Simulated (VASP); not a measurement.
# CdS (F-43m) in VASP: a series of runs, part 2 of 2

VASP 6.6.1. The steps go on from the part before.

## Step 3: Vibrations by perturbation theory, LDA

Contents of INCAR:

```
SYSTEM = CdS
PREC = Accurate
ENCUT = 520
EDIFF = 1E-8
ISMEAR = 0
SIGMA = 0.01
LREAL = .False.
LASPH = .True.
NELM = 60
ALGO = Normal
ISIF = 2
LWAVE = .False.
LCHARG = .True.
GGA = CA
IBRION = 8
NSW = 1
LEPSILON = .True.
```

Contents of KPOINTS:

```
regular mesh
0
Gamma
  12 12 12
  0 0 0
```

Contents of POSCAR:

```
CdS
1.0
   -2.8798374400      0.0000000000      2.8798374400
    0.0000000000      2.8798374400      2.8798374400
   -2.8798374400      2.8798374400      0.0000000000
Cd S
1 1
Direct
    0.0000000000      0.0000000000      0.0000000000
    0.2500000000      0.2500000000      0.2500000000
```

Potentials or basis: VASP PAW LDA potentials, release 64 (Cd, S).

Launch:

```console
> cat potpaw_LDA.64/Cd/POTCAR potpaw_LDA.64/S/POTCAR > POTCAR
> mpirun -np 1 vasp_std > vasp.out
```

OUTCAR:

```text
SYSTEM = CdS
   PREC = Accurate
   ENCUT = 520
   EDIFF = 1E-8
   ISMEAR = 0
   LREAL = .False.
   LASPH = .True.
   NELM = 60
   ISIF = 2
   GGA = CA
   IBRION = 8
   NSW = 1
   LEPSILON = .True.

 ion  position               nearest neighbor table
   1  0.000  0.000  0.000-   2 2.49   2 2.49   2 2.49   2 2.49
   2  0.250  0.250  0.250-   1 2.49   1 2.49   1 2.49   1 2.49

  LATTYP: Found a face centered cubic cell.
 ALAT       =     5.7596748800

  Lattice vectors:

 A1 = (  -2.8798374400,   0.0000000000,   2.8798374400)
 A2 = (   0.0000000000,   2.8798374400,   2.8798374400)
 A3 = (  -2.8798374400,   2.8798374400,   0.0000000000)

Analysis of symmetry for initial positions (statically):
=====================================================================
 Subroutine PRICEL returns:
 Original cell was already a primitive cell.

 Routine SETGRP: Setting up the symmetry group for a
 face centered cubic supercell.

 Subroutine GETGRP returns: Found 24 space group operations
 (whereof 24 operations were pure point group operations)
 out of a pool of 48 trial point group operations.

The static configuration has the point symmetry T_d .

Analysis of symmetry for dynamics (positions and initial velocities):
=====================================================================
 Subroutine PRICEL returns:
 Original cell was already a primitive cell.

 Routine SETGRP: Setting up the symmetry group for a
[... 643 lines left out ...]

 PIEZOELECTRIC TENSOR (including local field effects)  for field in x, y, z        (C/m^2)
          XX          YY          ZZ          XY          YZ          ZX
  --------------------------------------------------------------------------------
  x     0.00000     0.00000     0.00000     0.00000     0.62708     0.00000
  y    -0.00000    -0.00000     0.00000     0.00000    -0.00000     0.62708
  z    -0.00000    -0.00000    -0.00000     0.62708     0.00000     0.00000

 BORN EFFECTIVE CHARGES (including local field effects) (in |e|, cummulative output)
 ---------------------------------------------------------------------------------
 ion    1
    1     2.13965     0.00000    -0.00000
    2     0.00000     2.13965     0.00000
    3     0.00000     0.00000     2.13965
 ion    2
    1    -2.13965    -0.00000     0.00000
    2    -0.00000    -2.13965    -0.00000
    3    -0.00000    -0.00000    -2.13965

 INTERNAL STRAIN TENSOR FOR ION    2 for displacements in x,y,z  (eV/Angst):
          X           Y           Z          XY          YZ          ZX
  --------------------------------------------------------------------------------
  x     0.00000     0.00000    -0.00000     0.00000     7.41252     0.00000
  y    -0.00000    -0.00000     0.00000     0.00000     0.00000     7.41252
  z     0.00000    -0.00000    -0.00000     7.41252     0.00000     0.00000

 SECOND DERIVATIVES (NOT SYMMETRIZED)
 ------------------------------------
               1X          1Y          1Z          2X          2Y          2Z
  1X    -5.654456    0.000000    0.000000    5.654456    0.000000    0.000000
  1Y     0.000000   -5.654456    0.000000    0.000000    5.654456    0.000000
  1Z     0.000000    0.000000   -5.654456    0.000000    0.000000    5.654456
  2X     5.641108    0.000000    0.000000   -5.641108    0.000000    0.000000
  2Y     0.000000    5.641108    0.000000    0.000000   -5.641108    0.000000
  2Z     0.000000    0.000000    5.641108    0.000000    0.000000   -5.641108

 Eigenvectors and eigenvalues of the dynamical matrix
 ----------------------------------------------------

   1 f  =    7.435661 THz    46.719633 2PiTHz  248.026940 cm-1    30.751407 meV
             X         Y         Z           dx          dy          dz
      0.000000  0.000000  0.000000     0.000000    0.457125   -0.115717
     -1.439919  1.439919  1.439919    -0.000000   -0.854877    0.216404
[... 21 lines left out ...]
   6 f/i=    0.003654 THz     0.022956 2PiTHz    0.121872 cm-1     0.015110 meV
             X         Y         Z           dx          dy          dz
      0.000000  0.000000  0.000000     0.847417   -0.238174   -0.052959
     -1.439919  1.439919  1.439919     0.453136   -0.127358   -0.028318

--------------------------------------------------------------------------------------------------------

 MACROSCOPIC STATIC DIELECTRIC TENSOR IONIC CONTRIBUTION
 ------------------------------------------------------
           3.070727    -0.000000     0.000000
          -0.000000     3.070727    -0.000000
           0.000000    -0.000000     3.070727
 ------------------------------------------------------

 ELASTIC MODULI CONTR FROM IONIC RELAXATION (kBar)
 Direction    XX          YY          ZZ          XY          YZ          ZX
 --------------------------------------------------------------------------------
 XX          -0.0000     -0.0000      0.0000     -0.0000     -0.0000      0.0000
 YY          -0.0000     -0.0000      0.0000      0.0000     -0.0000      0.0000
 ZZ           0.0000      0.0000     -0.0000      0.0000      0.0000     -0.0000
 XY          -0.0000      0.0000      0.0000   -330.6358     -0.0000      0.0000
 YZ          -0.0000     -0.0000      0.0000     -0.0000   -330.6358      0.0000
 ZX           0.0000      0.0000     -0.0000      0.0000      0.0000   -330.6358
 --------------------------------------------------------------------------------

 PIEZOELECTRIC TENSOR IONIC CONTR  for field in x, y, z        (C/m^2)
          XX          YY          ZZ          XY          YZ          ZX
  --------------------------------------------------------------------------------
  x    -0.00000    -0.00000     0.00000    -0.00000    -0.94813     0.00000
  y     0.00000     0.00000    -0.00000     0.00000     0.00000    -0.94813
  z    -0.00000     0.00000     0.00000    -0.94813    -0.00000     0.00000
```

stdout:

```text
POSCAR found type information on POSCAR CdS
 POSCAR found :  2 types and       2 ions
 scaLAPACK will be used
 LDA part: xc-table for (Slater(with rela. corr.)+CA(PZ))
 , standard interpolation
 POSCAR, INCAR and KPOINTS ok, starting setup
 FFT: planning ... GRIDC
 FFT: planning ... GRID_SOFT
 FFT: planning ... GRID
[... 24 lines left out ...]
 Linear response to external field, progress :
  Direction:   3
 dielectric tensor                  component  3 :    -0.890     0.753     6.671
 Linear response DOF=           2
 Linear response progress:
 first order change of Fermi-energy  -0.30325E+00
 force on displaced ion       1 direction 1 :  -5.654  -0.000  -0.000
 Born effective charge ion    1 direction 1 :   2.138   0.000   0.000
 Linear response progress:
 first order change of Fermi-energy   0.30247E+00
 force on displaced ion       2 direction 1 :  -5.641   0.000   0.000
 Born effective charge ion    2 direction 1 :  -2.142   0.000   0.000
 Born effective charges drift removed
 Linear response finished
```

Run time: 19 min. Hardware: 1 thread of Intel Xeon Platinum 8488C (Sapphire Rapids), shared host; peak memory 0.5 GiB.

What came out:

```yaml
Electronic_dielectric_tensor_diagonal: 6.67
Born_charges_mean_of_the_diagonal: Cd +2.14; S -2.14 e
Highest_phonon_frequency_at_Γ_LO-TO_splitting_left_out: 248 cm⁻¹
```

Phonon frequencies in cm⁻¹ (negative: imaginary):
```
              q point        frequencies
(0.000, 0.000, 0.000)  0 0 0 248 248 248
```

Electronic dielectric tensor:
```
6.67 0.00 0.00
0.00 6.67 0.00
0.00 0.00 6.67
```

Born effective charge tensors (e):
atom 1, Cd
```
2.14 0.00 0.00
0.00 2.14 0.00
0.00 0.00 2.14
```
atom 2, S
```
-2.14  0.00  0.00
 0.00 -2.14  0.00
 0.00  0.00 -2.14
```
